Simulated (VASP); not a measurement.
# TiOF (Pmmn) in VASP: a series of runs

The runs below take TiOF through single point, with PBEsol.

Program: VASP 6.6.1. These are calculated values, not measurements. Logs are shortened: lines on timing, memory, paths and dates and some standing lists are left out, and cuts for length are marked.

**1. The cell of the first run**

The structure is orthorhombic, space group Pmmn (No. 59). Conventional cell: a = 3.055 Å, b = 4.035 Å, c = 6.506 Å, α = 90.00°, β = 90.00°, γ = 90.00°. Ti (site symmetry mm2) has 2 F at 2.01 Å and 4 O at 2.02 to 2.07 Å within 2.7 Å. Within 2.9 Å of O (site symmetry mm2) lie 4 Ti at 2.02 to 2.07 Å and 5 F at 2.70 to 2.88 Å and 4 O at 2.86 Å. F (site symmetry mm2) has 2 Ti at 2.01 Å and 5 O at 2.70 to 2.88 Å within 2.9 Å.

**2. Single point, PBEsol**

INCAR reads:

```
PREC = Accurate
ENCUT = 520
EDIFF = 1E-7
ISMEAR = 1
SIGMA = 0.2
LREAL = False
LASPH = True
NELM = 60
ALGO = Normal
ISIF = 2
LWAVE = False
LCHARG = True
GGA = PS
LELF = True
LVHAR = True
NBANDS = 34
```

KPOINTS reads:

```
regular mesh
0
Gamma
  8 6 4
```

POSCAR reads:

```
TiOF
1.0
    3.0548320000      0.0000000000      0.0000000000
    0.0000000000      4.0353230000      0.0000000000
    0.0000000000      0.0000000000      6.5060240000
Ti O F
2 2 2
Direct
    0.5000000000      0.0000000000      0.6120180000
    0.0000000000      0.5000000000      0.3879820000
    0.0000000000      0.0000000000      0.3981060000
    0.5000000000      0.5000000000      0.6018940000
    0.0000000000      0.0000000000      0.8133120000
    0.5000000000      0.5000000000      0.1866880000
```

Potentials or basis: VASP PAW PBE potentials, release 64 (Ti_sv, O, F).

Launch:

```console
cat potpaw_PBE.64/Ti_sv/POTCAR potpaw_PBE.64/O/POTCAR potpaw_PBE.64/F/POTCAR > POTCAR
mpirun -np 1 vasp_std > vasp.out
```

OUTCAR:

```text
PREC = Accurate
   ENCUT = 520
   EDIFF = 1E-7
   ISMEAR = 1
   LREAL = False
   LASPH = True
   NELM = 60
   ISIF = 2
   GGA = PS

 ion  position               nearest neighbor table
   1  0.500  0.000  0.612-   5 2.01   5 2.01   4 2.02   4 2.02   3 2.07   3 2.07   2 2.92   2 2.92
                             2 2.92   2 2.92
   2  0.000  0.500  0.388-   6 2.01   6 2.01   3 2.02   3 2.02   4 2.07   4 2.07   1 2.92   1 2.92
                             1 2.92   1 2.92
   3  0.000  0.000  0.398-   2 2.02   2 2.02   1 2.07   1 2.07
   4  0.500  0.500  0.602-   1 2.02   1 2.02   2 2.07   2 2.07
   5  0.000  0.000  0.813-   1 2.01   1 2.01
   6  0.500  0.500  0.187-   2 2.01   2 2.01

  LATTYP: Found a simple orthorhombic cell.
 ALAT       =     3.0548320000
 B/A-ratio  =     1.3209639679
 C/A-ratio  =     2.1297485426

  Lattice vectors:

 A1 = (   3.0548320000,   0.0000000000,   0.0000000000)
 A2 = (   0.0000000000,   4.0353230000,   0.0000000000)
 A3 = (   0.0000000000,   0.0000000000,   6.5060240000)

Analysis of symmetry for initial positions (statically):
=====================================================================
 Subroutine PRICEL returns:
 Original cell was already a primitive cell.

 Routine SETGRP: Setting up the symmetry group for a
 simple orthorhombic supercell.

 Subroutine GETGRP returns: Found  8 space group operations
 (whereof  4 operations were pure point group operations)
 out of a pool of  8 trial point group operations.

The static configuration has the point symmetry C_2v.
 The point group associated with its full space group is D_2h.

Analysis of symmetry for dynamics (positions and initial velocities):
=====================================================================
 Subroutine PRICEL returns:
 Original cell was already a primitive cell.

 Routine SETGRP: Setting up the symmetry group for a
 simple orthorhombic supercell.

 Subroutine GETGRP returns: Found  8 space group operations
 (whereof  4 operations were pure point group operations)
 out of a pool of  8 trial point group operations.

The dynamic configuration has the point symmetry C_2v.
 The point group associated with its full space group is D_2h.

 Subroutine INISYM returns: Found  8 space group operations
 (whereof  4 operations are pure point group operations),
 and found     1 'primitive' translations

----------------------------------------------------------------------------------------
[... 104 lines left out ...]
   NSW    =      0    number of steps for IOM
   IBRION =     -1    ionic relax: 0-MD 1-quasi-New 2-CG
   NFREE  =      0    steps in history (QN), initial steepest desc. (CG)
   ISIF   =      2    stress and relaxation
   ISYM   =      2    0-nonsym 1-usesym 2-fastsym
   POTIM  = 0.5000    time-step for ionic-motion
   TEBEG  =    0.0;   TEEND  =   0.0 temperature during run
   PSTRESS=    0.0 pullay stress
   NELECT =      50.0000    total number of electrons
   NUPDOWN=      -1.0000    fix difference up-down
   EMIN   =  10.00;   EMAX   =-10.00  energy-range for DOS
   EFERMI =   0.00;   METHOD = LEGACY
   ISMEAR =     1;   SIGMA  =   0.20  broadening in eV -4-tet -1-fermi 0-gaus
   EFERMI_NEDOS =   21; number of points for ismear=-14 and -15
   IALGO  =     38    algorithm
   IMIX   =      4    mixing-type and parameters
     AMIX     =   0.40;   BMIX     =  1.00
     AMIX_MAG =   1.60;   BMIX_MAG =  1.00
  volume/ion in A,a.u.               =      13.37        90.20
  Fermi-wavevector in a.u.,A,eV,Ry     =   1.398528  2.642834 26.611359  1.955880
  Thomas-Fermi vector in A             =   2.521677
   LORBIT       =      0    0 simple, 1 ext, 2 COOP (PROOUT), +10 PAW based schemes
   GGA     = PS    functional components
   LHFCALC =     F    Hartree Fock is set to
   AEXX    =    0.0000 exact exchange contribution
   IVDW    =     0    specifies the selected vdW correction
   LEPSILON=     F    determine dielectric tensor
   LRPA    =     F    only Hartree local field effects (RPA)
 non-spin polarized calculation
 Methfessel and Paxton  Order N= 1 SIGMA  =   0.20
  energy-cutoff  :      520.00
  volume of cell :       80.20
 maximum number of plane-waves:      2182
 NGX is ok and might be reduce to    24
   NGX = 11   NGY = 15   NGZ = 25

 number of electron      49.9999992 magnetization

 Free energy of the ion-electron system (eV)
  ---------------------------------------------------
  ext. energy  EPLUGINS =         0.00000000
  ---------------------------------------------------
  free energy    TOTEN  =       -49.50864975 eV

  energy without entropy =      -49.50843484  energy(sigma->0) =      -49.50857811

 E-fermi :   4.2638     XC(G=0):  -9.7637

 val. band max:        4.2353270950   @ k =   0.1250   0.0000   0.5000
 cond. band min:       4.3121826662   @ k =   0.1250   0.3333   0.0000
 fundamental gap:      0.0768555711
 Fermi energy:         4.2637860369

 k-point     1 :       0.0000    0.0000    0.0000
  band No.  band energies     occupation
      1     -53.9298      2.00000
      2     -53.8383      2.00000
      3     -30.4583      2.00000
      4     -30.3333      2.00000
      5     -30.3224      2.00000
      6     -30.2741      2.00000
[... 877 lines left out ...]
     33       6.9379     -0.00000
     34       7.2505     -0.00000

 [... further k-points ...]

------------------------ aborting loop because EDIFF is reached ----------------------------------------

  FORCE on cell =-STRESS in cart. coord.  units (eV):
  Direction    XX          YY          ZZ          XY          YZ          ZX
  --------------------------------------------------------------------------------------
  -------------------------------------------------------------------------------------
  Total       -2.8222011     -3.4872643     -2.1487798      0.0000000      0.0000000      0.0000000
  in kB      -56.3789835    -69.6649204    -42.9260763      0.0000000      0.0000000      0.0000000
  external PRESSURE =     -56.3233268 kB  Pullay stress =       0.0000000 kB

 VOLUME and BASIS-vectors are now :
 -----------------------------------------------------------------------------
  energy-cutoff  :      520.00
  volume of cell :       80.20
      direct lattice vectors                 reciprocal lattice vectors
     3.054832000  0.000000000  0.000000000     0.327350244  0.000000000  0.000000000
     0.000000000  4.035323000  0.000000000     0.000000000  0.247811637  0.000000000
     0.000000000  0.000000000  6.506024000     0.000000000  0.000000000  0.153703706

 POSITION                                       TOTAL-FORCE (eV/Angst)
 -----------------------------------------------------------------------------------
      1.52742      0.00000      3.98180         0.000000      0.000000     -0.125156
      0.00000      2.01766      2.52422         0.000000      0.000000      0.125156
      0.00000      0.00000      2.59009         0.000000      0.000000      0.211251
      1.52742      2.01766      3.91594         0.000000      0.000000     -0.211251
      0.00000      0.00000      5.29143         0.000000      0.000000     -0.355754
      1.52742      2.01766      1.21460         0.000000      0.000000      0.355754
 -----------------------------------------------------------------------------------
    total drift:                                0.000000     -0.000000      0.000000

  FREE ENERGIE OF THE ION-ELECTRON SYSTEM (eV)
  ---------------------------------------------------
  free  energy   TOTEN  =       -49.5086497519 eV

  energy  without entropy=      -49.5084348382  energy(sigma->0) =      -49.50857811
```

OSZICAR:

```text
N       E                     dE             d eps       ncg     rms          rms(c)
DAV:   1     0.711184280879E+03    0.71118E+03   -0.26202E+04  4088   0.168E+03
DAV:   2     0.473220782801E+02   -0.66386E+03   -0.62486E+03  4520   0.514E+02
DAV:   3    -0.521753058204E+02   -0.99497E+02   -0.97972E+02  5400   0.194E+02
DAV:   4    -0.588582301665E+02   -0.66829E+01   -0.66542E+01  6430   0.477E+01
DAV:   5    -0.592113352788E+02   -0.35311E+00   -0.35302E+00  5536   0.740E+00    0.244E+01
DAV:   6    -0.497649505371E+02    0.94464E+01   -0.44642E+01  5960   0.672E+01    0.839E+00
DAV:   7    -0.495883777417E+02    0.17657E+00   -0.54209E+00  5028   0.191E+01    0.706E+00
DAV:   8    -0.495833006707E+02    0.50771E-02   -0.14645E+00  4920   0.115E+01    0.297E+00
DAV:   9    -0.495115363171E+02    0.71764E-01   -0.22823E-01  5048   0.517E+00    0.775E-01
DAV:  10    -0.495149595824E+02   -0.34233E-02   -0.13904E-01  5170   0.287E+00    0.716E-01
DAV:  11    -0.495084320914E+02    0.65275E-02   -0.29605E-02  4640   0.119E+00    0.921E-02
DAV:  12    -0.495086740513E+02   -0.24196E-03   -0.25305E-03  5874   0.450E-01    0.126E-01
DAV:  13    -0.495086452249E+02    0.28826E-04   -0.30401E-04  4488   0.150E-01    0.395E-02
DAV:  14    -0.495086479626E+02   -0.27376E-05   -0.48216E-05  5748   0.750E-02    0.201E-02
DAV:  15    -0.495086502806E+02   -0.23180E-05   -0.71958E-06  5196   0.199E-02    0.117E-02
DAV:  16    -0.495086498086E+02    0.47203E-06   -0.37124E-06  4922   0.129E-02    0.233E-03
DAV:  17    -0.495086497519E+02    0.56666E-07   -0.12750E-07  2700   0.300E-03
   1 F= -.49508650E+02 E0= -.49508578E+02  d E =-.214914E-03
```

Wall time 2.9 min (1 thread of Intel Xeon 8481C, shared host); peak memory 0.27 GiB.

Results:

| Quantity | Value |
| --- | --- |
| Free energy | -49.5086 eV |
| Pressure | -5.6 GPa |
| Largest force | 0.356 eV/Å |
| Band gap on the k mesh | zero (bands 25 and 26 overlap by 1.93 eV) |

Forces in eV/Å, atoms in the order of the input:
```
Ti   0.000  0.000 -0.125
Ti   0.000  0.000  0.125
O    0.000  0.000  0.211
O    0.000  0.000 -0.211
F    0.000  0.000 -0.356
F    0.000  0.000  0.356
```

Stress tensor (GPa, compression positive):
```
-5.64  0.00  0.00
 0.00 -6.97  0.00
 0.00  0.00 -4.29
```

Levels at points of the mesh, in eV from the Fermi level:
```tsv
k point	band 23	band 24	band 25	band 26	band 27	band 28
(0.00, 0.00, 0.00)	-4.34	-4.20	-0.40	-0.30	0.36	0.65
(0.50, 0.00, 0.00)	-4.72	-4.72	-0.88	-0.88	1.13	1.13
(0.00, 0.50, 0.00)	-4.53	-4.53	0.13	0.13	1.33	1.33
(0.50, 0.50, 0.00)	-4.95	-4.95	1.05	1.05	1.18	1.18
(0.00, 0.00, 0.50)	-4.34	-4.22	-0.40	-0.24	0.36	0.64
(0.50, 0.00, 0.50)	-4.72	-4.72	-0.86	-0.86	1.14	1.14
(0.00, 0.50, 0.50)	-4.45	-4.45	0.16	0.16	1.33	1.33
(0.50, 0.50, 0.50)	-4.90	-4.90	1.03	1.03	1.19	1.19
```

Caveat: the cell stands under tension; the PAW data sets were made with another functional, which shifts forces and pressure a little; semilocal functionals often make such compounds metallic where correlation or magnetic order opens a gap, which also shifts bond lengths.

**3. Single point, PBEsol**

INCAR reads:

```
PREC = Accurate
ENCUT = 520
EDIFF = 1E-6
ISMEAR = 1
SIGMA = 0.1
LREAL = F
LASPH = T
NELM = 60
ALGO = Normal
ISIF = 2
LWAVE = F
LCHARG = F
GGA = PS
NBANDS = 34
```

KPOINTS reads:

```
Automatic mesh
0
Gamma
  8 6 4
```

POSCAR is that of step 2.

Potentials or basis: VASP PAW PBE potentials, release 64 (Ti_sv, O, F).

Launch:

```console
cat potpaw_PBE.64/Ti_sv/POTCAR potpaw_PBE.64/O/POTCAR potpaw_PBE.64/F/POTCAR > POTCAR
mpirun -np 1 vasp_std > vasp.out
```

OUTCAR:

```text
PREC = Accurate
   ENCUT = 520
   EDIFF = 1E-6
   ISMEAR = 1
   LREAL = F
   LASPH = T
   NELM = 60
   ISIF = 2
   GGA = PS

 ion  position               nearest neighbor table
   1  0.500  0.000  0.612-   5 2.01   5 2.01   4 2.02   4 2.02   3 2.07   3 2.07   2 2.92   2 2.92
                             2 2.92   2 2.92
   2  0.000  0.500  0.388-   6 2.01   6 2.01   3 2.02   3 2.02   4 2.07   4 2.07   1 2.92   1 2.92
                             1 2.92   1 2.92
   3  0.000  0.000  0.398-   2 2.02   2 2.02   1 2.07   1 2.07
   4  0.500  0.500  0.602-   1 2.02   1 2.02   2 2.07   2 2.07
   5  0.000  0.000  0.813-   1 2.01   1 2.01
[... 1100 lines left out ...]
  -------------------------------------------------------------------------------------
  Total       -2.8218811     -3.4139540     -2.2120630      0.0000000      0.0000000      0.0000000
  in kB      -56.3725912    -68.2004042    -44.1902823      0.0000000      0.0000000      0.0000000
  external PRESSURE =     -56.2544259 kB  Pullay stress =       0.0000000 kB

 VOLUME and BASIS-vectors are now :
 -----------------------------------------------------------------------------
  energy-cutoff  :      520.00
  volume of cell :       80.20
      direct lattice vectors                 reciprocal lattice vectors
     3.054832000  0.000000000  0.000000000     0.327350244  0.000000000  0.000000000
     0.000000000  4.035323000  0.000000000     0.000000000  0.247811637  0.000000000
     0.000000000  0.000000000  6.506024000     0.000000000  0.000000000  0.153703706

 POSITION                                       TOTAL-FORCE (eV/Angst)
 -----------------------------------------------------------------------------------
      1.52742      0.00000      3.98180         0.000000      0.000000     -0.145966
      0.00000      2.01766      2.52422         0.000000      0.000000      0.145966
      0.00000      0.00000      2.59009         0.000000      0.000000      0.212962
      1.52742      2.01766      3.91594         0.000000      0.000000     -0.212962
      0.00000      0.00000      5.29143         0.000000      0.000000     -0.364232
      1.52742      2.01766      1.21460         0.000000      0.000000      0.364232
 -----------------------------------------------------------------------------------
    total drift:                                0.000000     -0.000000      0.000000

  FREE ENERGIE OF THE ION-ELECTRON SYSTEM (eV)
  ---------------------------------------------------
  free  energy   TOTEN  =       -49.5076791432 eV

  energy  without entropy=      -49.5075829279  energy(sigma->0) =      -49.50764707
```

OSZICAR:

```text
N       E                     dE             d eps       ncg     rms          rms(c)
DAV:   1     0.711181973916E+03    0.71118E+03   -0.26202E+04  4088   0.168E+03
DAV:   2     0.473213947546E+02   -0.66386E+03   -0.62483E+03  4520   0.514E+02
DAV:   3    -0.521732474397E+02   -0.99495E+02   -0.97969E+02  5400   0.194E+02
DAV:   4    -0.588553135327E+02   -0.66821E+01   -0.66554E+01  6430   0.477E+01
DAV:   5    -0.592083926568E+02   -0.35308E+00   -0.35299E+00  5536   0.740E+00    0.244E+01
DAV:   6    -0.497641904105E+02    0.94442E+01   -0.44608E+01  5960   0.671E+01    0.839E+00
DAV:   7    -0.495878148134E+02    0.17638E+00   -0.54154E+00  5026   0.191E+01    0.706E+00
DAV:   8    -0.495850574263E+02    0.27574E-02   -0.14850E+00  4960   0.116E+01    0.304E+00
DAV:   9    -0.495106459488E+02    0.74411E-01   -0.23337E-01  5026   0.524E+00    0.781E-01
DAV:  10    -0.495142083665E+02   -0.35624E-02   -0.14189E-01  5206   0.288E+00    0.732E-01
DAV:  11    -0.495074590320E+02    0.67493E-02   -0.30415E-02  4584   0.120E+00    0.940E-02
DAV:  12    -0.495076896631E+02   -0.23063E-03   -0.25280E-03  5860   0.447E-01    0.122E-01
DAV:  13    -0.495076754841E+02    0.14179E-04   -0.29137E-04  4478   0.141E-01    0.412E-02
DAV:  14    -0.495076772319E+02   -0.17478E-05   -0.48688E-05  5722   0.777E-02    0.212E-02
DAV:  15    -0.495076797213E+02   -0.24894E-05   -0.75487E-06  5072   0.203E-02    0.131E-02
DAV:  16    -0.495076791432E+02    0.57810E-06   -0.41231E-06  3652   0.139E-02
   1 F= -.49507679E+02 E0= -.49507647E+02  d E =-.962153E-04
```

stdout:

```text
POSCAR found type information on POSCAR TiO F
 POSCAR found :  3 types and       6 ions
 scaLAPACK will be used
 -----------------------------------------------------------------------------
|                                                                             |
|                                                                             |
|     You enforced a specific xc type in the INCAR file but a different       |
|     I HOPE YOU KNOW WHAT YOU ARE DOING!                                     |
|                                                                             |
 -----------------------------------------------------------------------------

 LDA part: xc-table for (Slater+PW92), standard interpolation
 POSCAR, INCAR and KPOINTS ok, starting setup
 FFT: planning ... GRIDC
 FFT: planning ... GRID_SOFT
 FFT: planning ... GRID
 WAVECAR not read
 entering main loop
```

Wall time 2.6 min (1 thread of Intel Xeon 8481C, shared host); peak memory 0.27 GiB.

What came out:

* Free energy: -49.5077 eV
* Pressure: -5.6 GPa
* Largest force: 0.364 eV/Å
* Band gap on the k mesh: zero (bands 25 and 26 overlap by 1.93 eV)

Forces in eV/Å, atoms in the order of the input:
```
Ti   0.000  0.000 -0.146
Ti   0.000  0.000  0.146
O    0.000  0.000  0.213
O    0.000  0.000 -0.213
F    0.000  0.000 -0.364
F    0.000  0.000  0.364
```

Stress tensor (GPa, compression positive):
```
-5.64  0.00  0.00
 0.00 -6.82  0.00
 0.00  0.00 -4.42
```

Levels at points of the mesh, in eV from the Fermi level:
```csv
k point,band 22,band 23,band 24,band 25,band 26,band 27,band 28,band 29
"(0.00, 0.00, 0.00)",-4.47,-4.31,-4.17,-0.37,-0.27,0.39,0.67,1.27
"(0.50, 0.00, 0.00)",-5.02,-4.70,-4.70,-0.85,-0.85,1.15,1.15,1.52
"(0.00, 0.50, 0.00)",-5.12,-4.50,-4.50,0.16,0.16,1.36,1.36,1.66
"(0.50, 0.50, 0.00)",-5.58,-4.93,-4.93,1.07,1.07,1.20,1.20,1.33
"(0.00, 0.00, 0.50)",-4.79,-4.32,-4.19,-0.37,-0.21,0.38,0.66,1.27
"(0.50, 0.00, 0.50)",-5.03,-4.70,-4.70,-0.83,-0.83,1.16,1.16,1.50
"(0.00, 0.50, 0.50)",-5.12,-4.43,-4.43,0.18,0.18,1.36,1.36,1.66
"(0.50, 0.50, 0.50)",-5.64,-4.88,-4.88,1.06,1.06,1.21,1.21,1.33
```

Caveat: the cell stands under tension; the PAW data sets were made with another functional, which shifts forces and pressure a little; semilocal functionals often make such compounds metallic where correlation or magnetic order opens a gap, which also shifts bond lengths.

The gap in the log of VASP goes by the Fermi energy; the results here count the filled bands.